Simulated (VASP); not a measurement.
# Ta27SiN27 (a cell with a defect) in VASP: a series of runs, part 2 of 3

VASP 6.6.1.

**3. Single point, PBEsol**

INCAR reads:

```
PREC = Accurate
ENCUT = 520
EDIFF = 1E-6
ISMEAR = 1
SIGMA = 0.1
LREAL = Auto
LASPH = T
NELM = 100
ALGO = Normal
ISIF = 2
LWAVE = F
LCHARG = F
GGA = PS
NBANDS = 251
LUSENCCL = F
```

KPOINTS reads:

```
regular mesh
0
Gamma
  2 2 2
```

POSCAR reads:

```
Ta27SiN27
1.0
    7.7675072900      4.4845723700      0.0000000000
   -7.7675072400      4.4845724600      0.0000000000
    0.0000000000      0.0000000000      8.6876379800
Ta N Si
27 27 1
Direct
    0.0251790020      0.0279571210     -0.0399846957
    0.3329854148      0.6663900328     -0.0010058077
    0.6631834250      0.3262477097     -0.0018095243
   -0.0051725516      0.6574470720      0.1666373303
    0.3270701671      0.3276246260      0.1666243901
    0.6629576783      0.0007454370      0.1666017127
    0.0008634491      0.3351870722      0.1666148021
    0.3297150015     -0.0045506928      0.1666305317
    0.6332449380      0.6236806112      0.1666205103
    0.0252488130      0.0279488163      0.3732385373
    0.3329561883      0.6663944884      0.3342772045
    0.6631691002      0.3262314366      0.3350729137
   -0.0004004919      0.6664071129      0.4999612882
    0.3381810657      0.3371062856      0.5035570388
    0.6697607363     -0.0010136329      0.4993020496
    0.0016964034      0.3389144790      0.5014305278
    0.3341463279     -0.0028366827      0.5004212999
    0.6702335364      0.6668998192      0.5014074915
    0.0073422370      0.0051485777      0.6666140882
    0.3354786309      0.6688396382      0.6666293984
    0.6671170148      0.3304186517      0.6666258800
   -0.0003775306      0.6664210875      0.8333103674
    0.3381789117      0.3371105322      0.8296854060
    0.6697049087     -0.0010107449      0.8338920505
    0.0016831866      0.3388993415      0.8318009896
    0.3341326961     -0.0028159527      0.8328098334
    0.6702287981      0.6668909444      0.8318420087
    0.1307564204      0.8666864781     -0.0010951188
    0.4607409029      0.5316301081     -0.0100849364
    0.7996261666      0.2009481940     -0.0003907998
    0.0708275169      0.5367784069     -0.0004421065
    0.4002356742      0.1985338364     -0.0012378571
    0.7461518562      0.8677293380      0.0031245743
    0.1392016984      0.2801197277     -0.0042890603
    0.4662855962      0.9285821152     -0.0002668593
    0.7923311759      0.5852342746     -0.0029515568
    0.1307643003      0.8666614177      0.3343808266
    0.4607354249      0.5316432044      0.3433353490
    0.7996253147      0.2009511917      0.3335921260
    0.0708013625      0.5367579361      0.3337010903
    0.4002323887      0.1985142040      0.3344536298
    0.7461875757      0.8677076340      0.3300988385
    0.1391969381      0.2801003021      0.3375272508
    0.4663147288      0.9285952483      0.3335009907
    0.7923195350      0.5852233218      0.3361932827
    0.1331762223      0.8665830112      0.6666246506
    0.4687305705      0.5391398419      0.6666297689
    0.7995351714      0.2009709052      0.6665992105
    0.0721454994      0.5384282550      0.6666311309
    0.4053388798      0.2011869067      0.6666176182
    0.7418929090      0.8696327586      0.6666166295
    0.1369178104      0.2718606329      0.6666162247
    0.4686111441      0.9302771410      0.6666146958
    0.7978842643      0.5934370468      0.6666264633
   -0.1123439272     -0.1240811867      0.1666375050
```

Potentials or basis: VASP PAW PBE potentials, release 64 (Ta_pv, N, Si).

Launch:

```
cat potpaw_PBE.64/Ta_pv/POTCAR potpaw_PBE.64/N/POTCAR potpaw_PBE.64/Si/POTCAR > POTCAR
mpirun -np 1 vasp_std > vasp.out
```

It took 7 min on 1 × NVIDIA H100 80GB with 1 thread of AMD EPYC 7R13 (Zen 3), shared host; peak memory 2.1 GiB.

The run converged. Its results:

* Free energy: -639.4783 eV
* Pressure: 9.0 GPa
* Largest force: 0.040 eV/Å
* Band gap on the k mesh: zero (bands 218 and 219 overlap by 0.08 eV)

Forces on the atoms (eV/Å):
```
Ta   0.004 -0.021 -0.033
Ta   0.000  0.003 -0.006
Ta   0.011  0.000 -0.019
Ta  -0.005 -0.012 -0.001
Ta   0.004 -0.010  0.000
Ta   0.004  0.000  0.001
Ta  -0.013 -0.004  0.000
Ta   0.005 -0.002 -0.002
Ta   0.012  0.028  0.002
Ta  -0.002 -0.023  0.030
Ta   0.005  0.007  0.000
Ta   0.011  0.001  0.015
Ta   0.000  0.004  0.008
Ta   0.011  0.005  0.010
Ta  -0.004 -0.005  0.009
Ta  -0.006 -0.008  0.005
Ta   0.005 -0.001  0.012
Ta  -0.005  0.011 -0.002
Ta   0.017  0.001  0.005
Ta   0.005 -0.006  0.000
Ta  -0.005 -0.005  0.000
Ta  -0.004 -0.001 -0.011
Ta   0.010  0.002 -0.010
Ta   0.003 -0.002 -0.004
Ta  -0.007 -0.005 -0.004
Ta   0.008 -0.004 -0.010
Ta  -0.006  0.013  0.002
N   -0.013 -0.013  0.013
N   -0.009 -0.014 -0.015
N    0.006  0.002  0.005
N    0.003 -0.005  0.002
N   -0.009 -0.002  0.006
N    0.023  0.013  0.012
N   -0.020  0.027  0.016
N    0.002  0.007 -0.002
N   -0.012  0.017  0.005
N   -0.010 -0.012 -0.017
N   -0.009 -0.015  0.015
N    0.008  0.002 -0.002
N    0.003 -0.003 -0.004
N   -0.012 -0.002 -0.001
N    0.019  0.014 -0.013
N   -0.022  0.030 -0.017
N    0.002  0.005  0.002
N   -0.012  0.016 -0.003
N   -0.013 -0.003  0.000
N    0.000  0.000 -0.002
N    0.007 -0.002  0.001
N   -0.003  0.006  0.000
N   -0.003 -0.012  0.001
N    0.005  0.002  0.000
N    0.005 -0.014  0.000
N    0.001  0.002 -0.001
N    0.003  0.003  0.001
Si   0.004 -0.013  0.000
```

Stress tensor (GPa, compression positive):
```
 5.16 -1.72  0.00
-1.72 11.33  0.00
 0.00  0.00 10.54
```

Levels at points of the mesh, in eV from the Fermi level:
| k point | band 216 | band 217 | band 218 | band 219 | band 220 | band 221 |
| --- | --- | --- | --- | --- | --- | --- |
| (0.00, 0.00, 0.00) | -0.64 | -0.28 | 0.02 | 0.23 | 0.53 | 0.61 |
| (0.50, 0.00, 0.00) | -0.49 | -0.46 | -0.35 | 0.35 | 0.45 | 0.58 |
| (0.00, 0.50, 0.00) | -0.54 | -0.49 | -0.03 | 0.19 | 0.46 | 0.50 |
| (0.50, 0.50, 0.00) | -0.48 | -0.36 | -0.26 | 0.37 | 0.57 | 0.67 |
| (0.00, 0.00, 0.50) | -1.33 | -0.87 | -0.26 | 0.10 | 0.67 | 0.80 |
| (0.50, 0.00, 0.50) | -0.64 | -0.50 | -0.31 | -0.06 | 0.15 | 0.31 |
| (0.00, 0.50, 0.50) | -0.51 | -0.50 | -0.38 | 0.07 | 0.14 | 0.38 |
| (0.50, 0.50, 0.50) | -0.58 | -0.41 | -0.25 | 0.06 | 0.21 | 0.22 |

Caveat: the k points lie up to 0.40 Å⁻¹ apart; the PAW data sets were made with another functional, which shifts forces and pressure a little; spin-orbit coupling is left out, which moves the levels of the heavy elements.

**4. Single point, PBEsol**

INCAR is that of step 3.

KPOINTS reads:

```
Automatic mesh
0
Gamma
  2 2 2
```

POSCAR reads:

```
Ta27SiN27
1.0
    7.7675072900      4.4845723700      0.0000000000
   -7.7675072400      4.4845724600      0.0000000000
    0.0000000000      0.0000000000      8.6876379800
Ta N Si
27 27 1
Direct
   -0.0272190150     -0.0242342739     -0.0401302403
    0.3344795234      0.6679614162     -0.0010587458
    0.6745380144      0.3376949468     -0.0019633645
    0.0053981744      0.6711479240      0.1665382470
    0.3769554241      0.3676143345      0.1665265062
    0.6655361136      0.0001536676      0.1665343334
   -0.0000227553      0.3378313231      0.1665228228
    0.3433775251      0.0061797727      0.1665365204
    0.6732828481      0.6738705571      0.1665393981
   -0.0272922871     -0.0242972467      0.3731655264
    0.3344874671      0.6679639528      0.3341381175
    0.6745374526      0.3376827983      0.3350434268
    0.0037160732      0.6667795041      0.5003599379
    0.3338983174      0.3306321494      0.5013008150
    0.6619068586     -0.0007729186      0.5013879503
    0.0018392983      0.3311424995      0.4992752932
    0.3343865694      0.0012893603      0.4998816721
    0.6636978579      0.6626896880      0.5034901328
   -0.0042928852     -0.0064807171      0.6665095868
    0.3320819941      0.6654070798      0.6665383633
    0.6704330708      0.3338876533      0.6665388237
    0.0037157805      0.6668052172      0.8327012494
    0.3338972366      0.3306430416      0.8317571493
    0.6619307613     -0.0007729618      0.8316967186
    0.0018398585      0.3311704817      0.8337858940
    0.3344047617      0.0012914599      0.8331868819
    0.6637028523      0.6626867005      0.8295890110
    0.1341344948      0.8702245723     -0.0011840963
    0.4691949194      0.5401053166     -0.0101448748
    0.7998603963      0.2012910205     -0.0004940353
    0.0722395423      0.5345395946     -0.0003494621
    0.4155566655      0.2086125418     -0.0030480091
    0.7206288800      0.8617449423     -0.0043164782
    0.1330564565      0.2546502932      0.0030998069
    0.4640406358      0.9301442275     -0.0005383512
    0.8022937100      0.6006821876     -0.0013279789
    0.1341093851      0.8701823400      0.3342564465
    0.4691854277      0.5400893878      0.3432137719
    0.7998550391      0.2012774238      0.3335484290
    0.0722380418      0.5345138907      0.3334198555
    0.4155599182      0.2086213304      0.3360967626
    0.7205715326      0.8617139870      0.3374058641
    0.1330651401      0.2546242166      0.3299454934
    0.4640263732      0.9301531384      0.3336143848
    0.8022784169      0.6006704993      0.3343965306
    0.1342196325      0.8677838031      0.6665329533
    0.4617059271      0.5321442294      0.6665368669
    0.7998277962      0.2014005510      0.6665344497
    0.0707037897      0.5323786737      0.6665330684
    0.4073986180      0.2029980387      0.6665280037
    0.7290191673      0.8639891137      0.6665453848
    0.1311533440      0.2589433770      0.6665283491
    0.4623816340      0.9287112957      0.6665414711
    0.7997445299      0.5956538337      0.6665367518
    0.1248545730      0.1130952027      0.1665540166
```

Launch:

```
cat potpaw_PBE.64/Ta_pv/POTCAR potpaw_PBE.64/N/POTCAR potpaw_PBE.64/Si/POTCAR > POTCAR
mpirun -np 1 vasp_std > vasp.out
```

Wall time 8 min (1 × NVIDIA H100 80GB with 1 thread of AMD EPYC 7R13 (Zen 3), shared host); peak memory 2.1 GiB.

It converged, with:

- Free energy: -639.4784 eV
- Pressure: 9.0 GPa
- Largest force: 0.040 eV/Å
- Band gap on the k mesh: zero (bands 218 and 219 overlap by 0.08 eV)

Forces on the atoms (eV/Å):
```
Ta   0.017  0.019 -0.022
Ta   0.003 -0.010 -0.010
Ta   0.003  0.009 -0.010
Ta  -0.001  0.004  0.000
Ta   0.027 -0.013  0.001
Ta   0.009 -0.002  0.002
Ta   0.006  0.013  0.002
Ta   0.004  0.007  0.000
Ta  -0.005 -0.009  0.000
Ta   0.021  0.024  0.025
Ta   0.002 -0.013  0.007
Ta   0.002  0.010  0.005
Ta   0.000  0.000 -0.004
Ta  -0.008 -0.012  0.002
Ta  -0.008  0.001 -0.005
Ta  -0.002  0.004 -0.007
Ta  -0.004  0.000  0.000
Ta   0.007  0.000  0.000
Ta  -0.005 -0.001  0.004
Ta  -0.007  0.007  0.000
Ta   0.003 -0.005  0.000
Ta   0.006  0.000  0.007
Ta  -0.006 -0.011  0.001
Ta  -0.012  0.000  0.002
Ta   0.001  0.005  0.005
Ta  -0.006  0.002  0.000
Ta   0.004  0.004  0.000
N   -0.012  0.008  0.012
N   -0.019  0.020 -0.018
N    0.004 -0.003  0.001
N   -0.003  0.004 -0.005
N   -0.006 -0.017  0.003
N   -0.011 -0.030  0.008
N    0.016 -0.007  0.003
N    0.004  0.001 -0.001
N   -0.002  0.002  0.004
N   -0.013  0.011 -0.013
N   -0.020  0.021  0.018
N    0.004 -0.002  0.001
N   -0.004  0.005  0.004
N   -0.005 -0.019 -0.001
N   -0.013 -0.029 -0.012
N    0.012 -0.009 -0.002
N    0.006  0.000  0.001
N   -0.001  0.003 -0.003
N    0.006  0.004 -0.001
N    0.006 -0.003  0.000
N    0.008  0.004  0.000
N   -0.002 -0.016  0.000
N   -0.003 -0.001  0.001
N   -0.002  0.006 -0.002
N    0.005  0.006  0.000
N   -0.007 -0.002 -0.001
N   -0.004  0.006 -0.001
Si   0.005  0.002 -0.001
```

Stress tensor (GPa, compression positive):
```
 5.15  1.72  0.00
 1.72 11.32  0.00
 0.00  0.00 10.54
```

Levels at points of the mesh, in eV from the Fermi level:
```tsv
k point	band 216	band 217	band 218	band 219	band 220	band 221
(0.00, 0.00, 0.00)	-0.64	-0.28	0.02	0.23	0.54	0.61
(0.50, 0.00, 0.00)	-0.54	-0.49	-0.03	0.19	0.46	0.50
(0.00, 0.50, 0.00)	-0.49	-0.45	-0.35	0.35	0.45	0.58
(0.50, 0.50, 0.00)	-0.48	-0.37	-0.26	0.38	0.57	0.67
(0.00, 0.00, 0.50)	-1.33	-0.87	-0.26	0.10	0.67	0.80
(0.50, 0.00, 0.50)	-0.51	-0.49	-0.38	0.07	0.14	0.38
(0.00, 0.50, 0.50)	-0.64	-0.50	-0.31	-0.06	0.16	0.31
(0.50, 0.50, 0.50)	-0.58	-0.41	-0.26	0.06	0.21	0.22
```

Caveat: the k points lie up to 0.40 Å⁻¹ apart; the PAW data sets were made with another functional, which shifts forces and pressure a little; spin-orbit coupling is left out, which moves the levels of the heavy elements.

**5. Single point, PBEsol**

INCAR: that of step 4 with these lines changed.

```diff
@@ -2,3 +2,3 @@
 ENCUT = 520
-EDIFF = 1E-6
+EDIFF = 1E-7
 ISMEAR = 1
@@ -7,3 +7,3 @@
 LASPH = T
-NELM = 100
+NELM = 60
 ALGO = Normal
```

KPOINTS is that of step 4.

POSCAR reads:

```
Ta27SiN27
1.0
    7.7675072900      4.4845723700      0.0000000000
   -7.7675072400      4.4845724600      0.0000000000
    0.0000000000      0.0000000000      8.6876379800
Ta N Si
27 27 1
Direct
    0.0338442739      0.0095837239     -0.0349899479
    0.3322830268      0.6636681079      0.0000684881
    0.6636624733      0.3298199822     -0.0026347783
   -0.0023357677      0.6596122474      0.1666179004
    0.3308323938      0.3322435307      0.1665768076
    0.6284589566      0.0097434768      0.1667007768
   -0.0046995743      0.3245280557      0.1665938433
    0.3251229623     -0.0038421619      0.1666595688
    0.6541172448      0.6431591646      0.1665429664
    0.0330643338      0.0093403780      0.3674228838
    0.3322395766      0.6636649538      0.3331261048
    0.6637819601      0.3299274960      0.3357523652
    0.0017537903      0.6618729047      0.5002891476
    0.3377194455      0.3373330946      0.5024654584
    0.6709888177     -0.0004488527      0.5020716805
    0.0007262718      0.3336144069      0.4998604926
    0.3367505243     -0.0017712050      0.5039138383
    0.6722012926      0.6656065171      0.5013231456
    0.0114803215      0.0051828057      0.6663676610
    0.3353469255      0.6656733658      0.6666040889
    0.6679529374      0.3316458204      0.6666031680
    0.0017996375      0.6617744327      0.8328652755
    0.3377222481      0.3374105672      0.8307313238
    0.6710928636     -0.0004175457      0.8310174775
    0.0007070910      0.3335711515      0.8333161461
    0.3368765656     -0.0018947934      0.8292770735
    0.6722910163      0.6654719732      0.8316412374
    0.1353676874      0.8583861324     -0.0025997860
    0.4658325333      0.5347368815     -0.0043881893
    0.7943287162      0.1999834755     -0.0020201118
    0.0696105552      0.5301942267      0.0026245339
    0.3986063987      0.1977862473     -0.0020609745
    0.7500339927      0.8678223654     -0.0084697360
    0.1371508245      0.2692520218     -0.0033288680
    0.4606606907      0.9263776718     -0.0129344708
    0.7980667799      0.5902270045     -0.0002365430
    0.1352781094      0.8586601203      0.3358820898
    0.4657451520      0.5347089787      0.3375342074
    0.7944242238      0.2000654653      0.3352406036
    0.0695941405      0.5302572456      0.3305944615
    0.3988958919      0.1980274625      0.3352323159
    0.7494472353      0.8679716228      0.3408393636
    0.1371791141      0.2691867164      0.3365484389
    0.4603989893      0.9262919600      0.3462447453
    0.7980492691      0.5903194389      0.3334321719
    0.1355856487      0.8644911819      0.6665227089
    0.4698662425      0.5391418810      0.6665464207
    0.7999412119      0.2008037002      0.6665497588
    0.0725139563      0.5338548850      0.6665530969
    0.4056749215      0.2016706083      0.6665826791
    0.7461979612      0.8698856525      0.6664970402
    0.1366445627      0.2694077485      0.6665198312
    0.4690324271      0.9274097306      0.6665381331
    0.8006363446      0.5937730730      0.6665021049
   -0.1439008034     -0.0382630528      0.1659668604
```

Potentials or basis: VASP PAW PBE potentials, release 64 (Ta_pv, N, Si).

Launch:

```
cat potpaw_PBE.64/Ta_pv/POTCAR potpaw_PBE.64/N/POTCAR potpaw_PBE.64/Si/POTCAR > POTCAR
mpirun -np 1 vasp_std > vasp.out
```

OUTCAR:

```text
PREC = Accurate
   ENCUT = 520
   EDIFF = 1E-7
   ISMEAR = 1
   LREAL = Auto
   LASPH = T
   NELM = 60
   ISIF = 2
   GGA = PS

 ion  position               nearest neighbor table
   1  0.034  0.010  0.965-  28 2.00  34 2.05  33 2.22  55 2.26  19 2.60  26 3.01  23 3.07   8 3.20
                            22 3.20  25 3.27   5 3.29  27 3.37  24 3.41   4 3.47   7 3.48  10 3.50
   2  0.332  0.664  0.000-  29 2.04  31 2.04  35 2.04  11 2.89  20 2.90   6 3.25  22 3.29  23 3.30
                             5 3.30  25 3.30   9 3.31   4 3.32  26 3.33   8 3.34   7 3.36  24 3.36
   3  0.664  0.330  0.997-  36 2.02  30 2.02  32 2.06  21 2.87  12 2.94   6 3.10   9 3.21  23 3.29
                            26 3.29  27 3.30   4 3.32  24 3.33  25 3.33  22 3.33   5 3.34   7 3.34
   4  0.998  0.660  0.167-  40 2.13  31 2.13  45 2.14  36 2.14  28 2.16  37 2.16  13 2.90  22 2.90
                             8 2.98   7 2.99   9 3.01  11 3.32   2 3.32  12 3.32   3 3.32  10 3.46
   5  0.331  0.332  0.167-  34 2.13  43 2.13  32 2.17  41 2.17  38 2.18  29 2.18   9 2.85  23 2.92
                            14 2.92   7 2.98   8 2.99   1 3.29  10 3.29   2 3.30  11 3.30   3 3.34
   6  0.628  0.010  0.167-  35 2.03  44 2.03  39 2.18  30 2.18  55 2.29  42 2.54  33 2.55   8 2.66
                            15 2.95  24 2.95   7 3.08  12 3.10   3 3.10  11 3.25   2 3.25   9 3.41
[... 359 lines left out ...]
      6     -27.6673      2.00000
[... 1853 lines left out ...]
    229       9.6490     -0.00000
    230       9.6777     -0.00000
 [bands above 230 left out]

------------------------ aborting loop because EDIFF is reached ----------------------------------------

  FORCE on cell =-STRESS in cart. coord.  units (eV):
  Direction    XX          YY          ZZ          XY          YZ          ZX
  --------------------------------------------------------------------------------------
  -------------------------------------------------------------------------------------
  Total       40.6379770     27.8634731     43.8317752      5.9682602     -0.0311359     -0.1175598
  in kB      107.5742291     73.7583871    116.0286454     15.7987930     -0.0824209     -0.3111968
  external PRESSURE =      99.1204205 kB  Pullay stress =       0.0000000 kB

 VOLUME and BASIS-vectors are now :
 -----------------------------------------------------------------------------
  energy-cutoff  :      520.00
  volume of cell :      605.25
      direct lattice vectors                 reciprocal lattice vectors
     7.767507290  4.484572370  0.000000000     0.064370716  0.111493349 -0.000000000
    -7.767507240  4.484572460  0.000000000    -0.064370715  0.111493350  0.000000000
     0.000000000  0.000000000  8.687637980     0.000000000 -0.000000000  0.115106085

 POSITION                                       TOTAL-FORCE (eV/Angst)
 -----------------------------------------------------------------------------------
      0.18844      0.19476      8.38366         0.171646     -0.246370     -0.067607
     -2.57404      4.46642      0.00059         0.022915      0.000411     -0.013320
      2.59312      4.45534      8.66475        -0.058148      0.017345     -0.002931
      2.62582      7.43218      1.44752        -0.039824      0.060737     -0.000533
     -0.01096      2.97361      1.44716         0.006166      0.011071     -0.000853
      4.80588      2.86207      1.44824         0.023263      0.075149      0.000093
[... 47 lines left out ...]
      1.60681      6.25333      5.79033        -0.000521      0.000535     -0.000026
     -0.82054      8.15222      1.44186        -0.632871      0.936524      0.023750
 -----------------------------------------------------------------------------------
    total drift:                               -0.003222     -0.001553      0.005092

  FREE ENERGIE OF THE ION-ELECTRON SYSTEM (eV)
  ---------------------------------------------------
  free  energy   TOTEN  =      -639.0697878251 eV

  energy  without entropy=     -639.0619343858  energy(sigma->0) =     -639.06717001
```

Wall time 7.4 min (1 × NVIDIA H100 80GB with 1 thread of AMD EPYC 7R13 (Zen 3), shared host); peak memory 2.1 GiB.

What came out:

```
Free energy            : -639.0698 eV
Pressure               : 9.9 GPa
Largest force          : 1.131 eV/Å
Band gap on the k mesh : zero (bands 218 and 219 overlap by 0.14 eV)
```

Forces in eV/Å, atoms in the order of the input:
```
Ta   0.172 -0.246 -0.068
Ta   0.023  0.000 -0.013
Ta  -0.058  0.017 -0.003
Ta  -0.040  0.061 -0.001
Ta   0.006  0.011 -0.001
Ta   0.023  0.075  0.000
Ta  -0.239  0.104  0.001
Ta   0.020 -0.006 -0.001
Ta  -0.089  0.250  0.000
Ta   0.190 -0.230  0.104
Ta   0.022  0.001  0.011
Ta  -0.058  0.019  0.005
Ta   0.047 -0.027  0.021
Ta   0.007 -0.058 -0.037
Ta   0.016 -0.008 -0.016
Ta   0.052 -0.060 -0.004
Ta   0.031  0.021  0.003
Ta  -0.024 -0.028 -0.030
Ta   0.026 -0.083 -0.001
Ta   0.033 -0.016  0.000
Ta  -0.023 -0.018 -0.004
Ta   0.041 -0.025 -0.022
Ta   0.009 -0.062  0.031
Ta   0.017 -0.010  0.014
Ta   0.050 -0.059  0.001
Ta   0.023  0.017 -0.004
Ta  -0.027 -0.029  0.028
N    0.153  0.004 -0.016
N    0.018  0.000  0.056
N   -0.056  0.003 -0.026
N    0.017  0.003 -0.056
N    0.007 -0.004  0.008
N   -0.068  0.014  0.030
N    0.035 -0.183  0.085
N    0.027 -0.034  0.012
N   -0.034  0.075  0.003
N    0.162 -0.008  0.006
N    0.021  0.001 -0.059
N   -0.059  0.000  0.023
N    0.020  0.002  0.053
N    0.004 -0.016 -0.009
N   -0.065  0.016 -0.035
N    0.028 -0.192 -0.097
N    0.030 -0.031 -0.015
N   -0.033  0.074 -0.007
N    0.054 -0.020  0.004
N    0.032 -0.047 -0.002
N   -0.028 -0.006  0.000
N    0.060 -0.028  0.001
N    0.002 -0.025  0.002
N   -0.020 -0.037  0.001
N    0.036 -0.087  0.003
N    0.037 -0.021  0.001
N   -0.001  0.001  0.000
Si  -0.633  0.937  0.024
```

Caveat: the k points lie up to 0.40 Å⁻¹ apart; the PAW data sets were made with another functional, which shifts forces and pressure a little; spin-orbit coupling is left out, which moves the levels of the heavy elements.

[end of part 2 of 3]
